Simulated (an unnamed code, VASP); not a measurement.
# Cross-check of Mn3GeC between VASP and the unnamed code, part 3 of 3

One calculation is typed for both programs; each brings its own data sets. How far apart do they land? The cell is taken from a series of runs on this material, whose earlier steps may have relaxed, scaled, displaced or heated it; both programs get it as it stands.

VASP 6.6.1 and the unnamed code.

So far: The structure; the unnamed code: zone-centre phonons, PBEsol; VASP: zone-centre phonons, PBEsol.

**3. VASP: zone-centre phonons, PBEsol (continued)**

Level of this step: PBEsol, spin-polarised from a ferromagnetic start; plane waves and PAW (Mn_pv, Ge_d, C) (VASP).

Numbers of over 12 decimals in the logs are rounded to 6 here.

OUTCAR, selected parts (step 3):

```text
ion  position               nearest neighbor table
   1  0.500  0.000  0.500-   5 1.87   5 1.87   4 2.65   2 2.65   3 2.65   4 2.65   2 2.65   3 2.65
                             3 2.65   3 2.65   2 2.65   4 2.65   4 2.65   2 2.65
   2  0.000  0.500  0.500-   5 1.87   5 1.87   4 2.65   1 2.65   3 2.65   4 2.65   1 2.65   4 2.65
                             4 2.65   1 2.65   3 2.65   3 2.65   3 2.65   1 2.65
   3  0.500  0.500  0.000-   5 1.87   5 1.87   4 2.65   1 2.65   1 2.65   2 2.65   2 2.65   1 2.65
                             4 2.65   1 2.65   2 2.65   4 2.65   2 2.65   4 2.65
   4  0.000  0.000  0.000-   1 2.65   2 2.65   3 2.65   1 2.65   2 2.65   2 2.65   3 2.65   2 2.65
                             1 2.65   3 2.65   1 2.65   3 2.65
   5  0.500  0.500  0.500-   1 1.87   2 1.87   3 1.87   3 1.87   1 1.87   2 1.87

  LATTYP: Found a simple cubic cell.
 ALAT       =     3.7439734946

 Subroutine GETGRP returns: Found 48 space group operations
 (whereof 48 operations were pure point group operations)

The static configuration has the point symmetry O_h .

 Found     84 irreducible k-points:

   k-points           NKPTS =     84   k-points in BZ     NKDIM =     84   number of bands    NBANDS=     39

   dimension x,y,z NGX =    30 NGY =   30 NGZ =   30
   dimension x,y,z NGXF=    60 NGYF=   60 NGZF=   60

   ENCUT  =  600.0 eV  44.10 Ry    6.64 a.u.   7.48  7.48  7.48*2*pi/ulx,y,z

   NELECT =      57.0000    total number of electrons

 k-points in reciprocal lattice and weights: Automatic mesh
   0.00000000  0.00000000  0.00000000       0.001
   0.08333333  0.00000000  0.00000000       0.003
   0.16666667  0.00000000  0.00000000       0.003
   0.25000000  0.00000000  0.00000000       0.003
   0.33333333  0.00000000  0.00000000       0.003
   0.41666667  0.00000000  0.00000000       0.003
   0.50000000  0.00000000  0.00000000       0.002
   0.08333333  0.08333333  0.00000000       0.007
   0.16666667  0.08333333  0.00000000       0.014
[...]
-----------------------------------------------------------------------------------
    total drift:                                0.000000      0.000000     -0.000000

 Eigenvectors and eigenvalues of the dynamical matrix
 ----------------------------------------------------

   1 f  =   21.752868 THz   136.677301 2PiTHz  725.597575 cm-1    89.962593 meV
             X         Y         Z           dx          dy          dz
      1.871987  0.000000  1.871987    -0.016073   -0.041225    0.000000
      0.000000  1.871987  1.871987     0.429665    0.001542    0.000000
      1.871987  1.871987  0.000000    -0.016073    0.001542   -0.000000
      0.000000  0.000000  0.000000     0.019502   -0.001871    0.000000
      1.871987  1.871987  1.871987    -0.897424    0.086105   -0.000000

   2 f  =   21.752868 THz   136.677301 2PiTHz  725.597575 cm-1    89.962593 meV
             X         Y         Z           dx          dy          dz
      1.871987  0.000000  1.871987    -0.000000    0.000000    0.016146
      0.000000  1.871987  1.871987     0.000000   -0.000000    0.016146
      1.871987  1.871987  0.000000    -0.000000   -0.000000   -0.431638
      0.000000  0.000000  0.000000     0.000000    0.000000   -0.019591
      1.871987  1.871987  1.871987    -0.000000   -0.000000    0.901545

   3 f  =   21.752868 THz   136.677301 2PiTHz  725.597575 cm-1    89.962593 meV
             X         Y         Z           dx          dy          dz
      1.871987  0.000000  1.871987     0.001542   -0.429665   -0.000000
      0.000000  1.871987  1.871987    -0.041225    0.016073   -0.000000
      1.871987  1.871987  0.000000     0.001542    0.016073   -0.000000
      0.000000  0.000000  0.000000    -0.001871   -0.019502   -0.000000
      1.871987  1.871987  1.871987     0.086105    0.897424    0.000000

   4 f  =    6.957074 THz    43.712583 2PiTHz  232.062999 cm-1    28.772132 meV
             X         Y         Z           dx          dy          dz
      1.871987  0.000000  1.871987     0.217728   -0.292287    0.342614
      0.000000  1.871987  1.871987    -0.335309    0.189792    0.342614
      1.871987  1.871987  0.000000     0.217728    0.189792   -0.527638
      0.000000  0.000000  0.000000    -0.018779   -0.016370   -0.029551
      1.871987  1.871987  1.871987    -0.168745   -0.147094   -0.265535

   5 f  =    6.957074 THz    43.712583 2PiTHz  232.062999 cm-1    28.772132 meV
             X         Y         Z           dx          dy          dz
      1.871987  0.000000  1.871987     0.242400   -0.373622   -0.288435
      0.000000  1.871987  1.871987    -0.373305    0.242606   -0.288435
      1.871987  1.871987  0.000000     0.242400    0.242606    0.444201
      0.000000  0.000000  0.000000    -0.020907   -0.020925    0.024878
      1.871987  1.871987  1.871987    -0.187867   -0.188026    0.223545

   6 f  =    6.957074 THz    43.712583 2PiTHz  232.062999 cm-1    28.772132 meV
             X         Y         Z           dx          dy          dz
      1.871987  0.000000  1.871987    -0.307648   -0.501239    0.015211
      0.000000  1.871987  1.871987     0.473789    0.325472    0.015211
      1.871987  1.871987  0.000000    -0.307648    0.325472   -0.023426
      0.000000  0.000000  0.000000     0.026535   -0.028072   -0.001312
      1.871987  1.871987  1.871987     0.238435   -0.252249   -0.011789

   7 f  =    5.188211 THz    32.598494 2PiTHz  173.060104 cm-1    21.456709 meV
             X         Y         Z           dx          dy          dz
      1.871987  0.000000  1.871987     0.107482   -0.002767   -0.261126
      0.000000  1.871987  1.871987     0.131257   -0.002266   -0.261126
      1.871987  1.871987  0.000000     0.107482   -0.002266   -0.318886
      0.000000  0.000000  0.000000    -0.319101    0.006728    0.775248
      1.871987  1.871987  1.871987     0.052058   -0.001098   -0.126475

   8 f  =    5.188211 THz    32.598494 2PiTHz  173.060104 cm-1    21.456709 meV
             X         Y         Z           dx          dy          dz
      1.871987  0.000000  1.871987    -0.005613   -0.344786    0.000140
      0.000000  1.871987  1.871987    -0.006854   -0.282335    0.000140
      1.871987  1.871987  0.000000    -0.005613   -0.282335    0.000171
      0.000000  0.000000  0.000000     0.016664    0.838214   -0.000415
      1.871987  1.871987  1.871987    -0.002719   -0.136747    0.000068

   9 f  =    5.188211 THz    32.598494 2PiTHz  173.060104 cm-1    21.456709 meV
             X         Y         Z           dx          dy          dz
      1.871987  0.000000  1.871987    -0.261075    0.006273   -0.107506
      0.000000  1.871987  1.871987    -0.318824    0.005137   -0.107506
      1.871987  1.871987  0.000000    -0.261075    0.005137   -0.131286
      0.000000  0.000000  0.000000     0.775098   -0.015251    0.319171
      1.871987  1.871987  1.871987    -0.126450    0.002488   -0.052070

  10 f  =    3.171481 THz    19.927000 2PiTHz  105.789206 cm-1    13.116184 meV
             X         Y         Z           dx          dy          dz
      1.871987  0.000000  1.871987     0.519676   -0.000000    0.254792
      0.000000  1.871987  1.871987    -0.000000    0.406224   -0.254792
      1.871987  1.871987  0.000000    -0.519676   -0.406224    0.000000
      0.000000  0.000000  0.000000    -0.000000   -0.000000    0.000000
      1.871987  1.871987  1.871987    -0.000000   -0.000000   -0.000000

  11 f  =    3.171481 THz    19.927000 2PiTHz  105.789206 cm-1    13.116184 meV
             X         Y         Z           dx          dy          dz
      1.871987  0.000000  1.871987     0.410382   -0.000000    0.073538
      0.000000  1.871987  1.871987    -0.000000   -0.571120   -0.073538
      1.871987  1.871987  0.000000    -0.410382    0.571120    0.000000
      0.000000  0.000000  0.000000    -0.000000   -0.000000    0.000000
      1.871987  1.871987  1.871987    -0.000000   -0.000000   -0.000000

  12 f  =    3.171481 THz    19.927000 2PiTHz  105.789206 cm-1    13.116184 meV
             X         Y         Z           dx          dy          dz
      1.871987  0.000000  1.871987    -0.248038   -0.000000    0.655495
      0.000000  1.871987  1.871987    -0.000000   -0.093828   -0.655495
      1.871987  1.871987  0.000000     0.248038    0.093828    0.000000
      0.000000  0.000000  0.000000    -0.000000   -0.000000   -0.000000
      1.871987  1.871987  1.871987    -0.000000   -0.000000   -0.000000

  13 f/i=    0.024091 THz     0.151366 2PiTHz    0.803577 cm-1     0.099631 meV
             X         Y         Z           dx          dy          dz
      1.871987  0.000000  1.871987     0.343586   -0.299564   -0.105419
      0.000000  1.871987  1.871987     0.343048   -0.300034   -0.105419
      1.871987  1.871987  0.000000     0.343586   -0.300034   -0.105254
      0.000000  0.000000  0.000000     0.398768   -0.348220   -0.122349
      1.871987  1.871987  1.871987     0.160602   -0.140244   -0.049276

  14 f/i=    0.024091 THz     0.151366 2PiTHz    0.803577 cm-1     0.099631 meV
             X         Y         Z           dx          dy          dz
      1.871987  0.000000  1.871987    -0.299716   -0.356832    0.040326
      0.000000  1.871987  1.871987    -0.299247   -0.357391    0.040326
      1.871987  1.871987  0.000000    -0.299716   -0.357391    0.040263
      0.000000  0.000000  0.000000    -0.347852   -0.414790    0.046802
      1.871987  1.871987  1.871987    -0.140096   -0.167055    0.018849

  15 f/i=    0.024091 THz     0.151366 2PiTHz    0.803577 cm-1     0.099631 meV
             X         Y         Z           dx          dy          dz
      1.871987  0.000000  1.871987     0.106317   -0.037833    0.454363
      0.000000  1.871987  1.871987     0.106151   -0.037893    0.454363
      1.871987  1.871987  0.000000     0.106317   -0.037893    0.453651
      0.000000  0.000000  0.000000     0.123392   -0.043978    0.527335
      1.871987  1.871987  1.871987     0.049696   -0.017712    0.212382

 ELASTIC MODULI CONTR FROM IONIC RELAXATION (kBar)
 Direction    XX          YY          ZZ          XY          YZ          ZX
 --------------------------------------------------------------------------------
 XX           0.0000      0.0000      0.0000      0.0000      0.0000      0.0000
 YY           0.0000      0.0000      0.0000      0.0000      0.0000      0.0000
 ZZ           0.0000      0.0000      0.0000      0.0000      0.0000      0.0000
 XY           0.0000      0.0000      0.0000      0.0000      0.0000      0.0000
 YZ           0.0000      0.0000      0.0000      0.0000      0.0000      0.0000
 ZX           0.0000      0.0000      0.0000      0.0000      0.0000      0.0000
 --------------------------------------------------------------------------------

 magnetization (x)
# of ion       s       p       d       tot
------------------------------------------
    1        0.000   0.002   0.972   0.975
    2        0.000   0.002   0.972   0.975
    3        0.000   0.002   0.972   0.975
    4       -0.014  -0.084   0.011  -0.088
    5       -0.009  -0.070   0.000  -0.079
--------------------------------------------------
tot         -0.022  -0.147   2.927   2.757
```

**4. Comparison**

Known differences besides the potentials themselves: VASP starts from the moments at which the unnamed code ended; VASP's run holds the zone centre alone; the data sets hold 63 valence electrons in the unnamed code (on its PAW soft_1 files) and 57 in VASP; the cutoff is 420 eV in the unnamed code and 600 eV in VASP; the unnamed code makes its cores anew for this functional, VASP keeps those of its PBE data sets. Total energies have different zeros and are not compared.

Compared:

| quantity | unnamed code | VASP | difference |
| --- | --- | --- | --- |
| optical mode 1 to 3 (cm⁻¹) | 102.0 | 105.8 | -3.62 % |
| optical mode 4 to 6 (cm⁻¹) | 173.0 | 173.1 | -0.03 % |
| optical mode 7 to 9 (cm⁻¹) | 230.9 | 232.1 | -0.50 % |
| optical mode 10 to 12 (cm⁻¹) | 718.0 | 725.6 | -1.05 % |

Modes are paired by rising frequency, not by their patterns, so a pair may set unlike modes beside each other; they are those without the splitting of longitudinal modes. Moments aren't recorded for both runs of this pair, so they may hold unlike magnetic states.

**5. Outcome**

```yaml
r_m_s_difference_of_the_optical_zone_centre_modes_each_program_s_sorted_by_frequency_zone_centre_phonons_pbesol: 4.3 cm⁻¹
difference_in_optical_mode_1_to_3_zone_centre_phonons_pbesol: -3.6 %
```

The r.m.s. difference of the optical zone-centre modes, each program's sorted by frequency is 4.3 cm⁻¹ (zone-centre phonons, PBEsol). The data sets hold unlike numbers of valence electrons (63 in the unnamed code and 57 in VASP), so part of the differences may come from the potentials. Among the rows given in per cent, the largest difference of the zone-centre phonons, PBEsol pair is in optical mode 1 to 3, -3.6 %. How closely two codes agree says nothing of how well the functional describes the real material.

Measured cost of the runs behind these results (DFPT phonons, PBEsol, spin-polarised, Mn3GeC, 5 atoms, k-mesh 12×12×12), on shared hosts:

| program | cutoff | q-mesh | hardware | wall time |
| --- | --- | --- | --- | --- |
| VASP | 600 eV | – | 2 MPI ranks of Intel Xeon Platinum 8488C (Sapphire Rapids) | not given |
| unnamed code | 420 eV | 2×2×2 | 4 threads of Arm Neoverse V2 | 14 min |

[Lines on the potential files, build, host, timing and source positions are cut from VASP's logs without a mark.]

[Logs are printed without paths, hosts, clocks, repeated set-up lines and the standing remarks that a program may print on its own settings, such as how far it seeks lower states.]

[Hosts, paths, dates, database ids (printed as entryN), source tags and the programs' standing remarks are cut or masked in the printed files.]

[VASP runs that did not converge can be left out without a line of their own.]
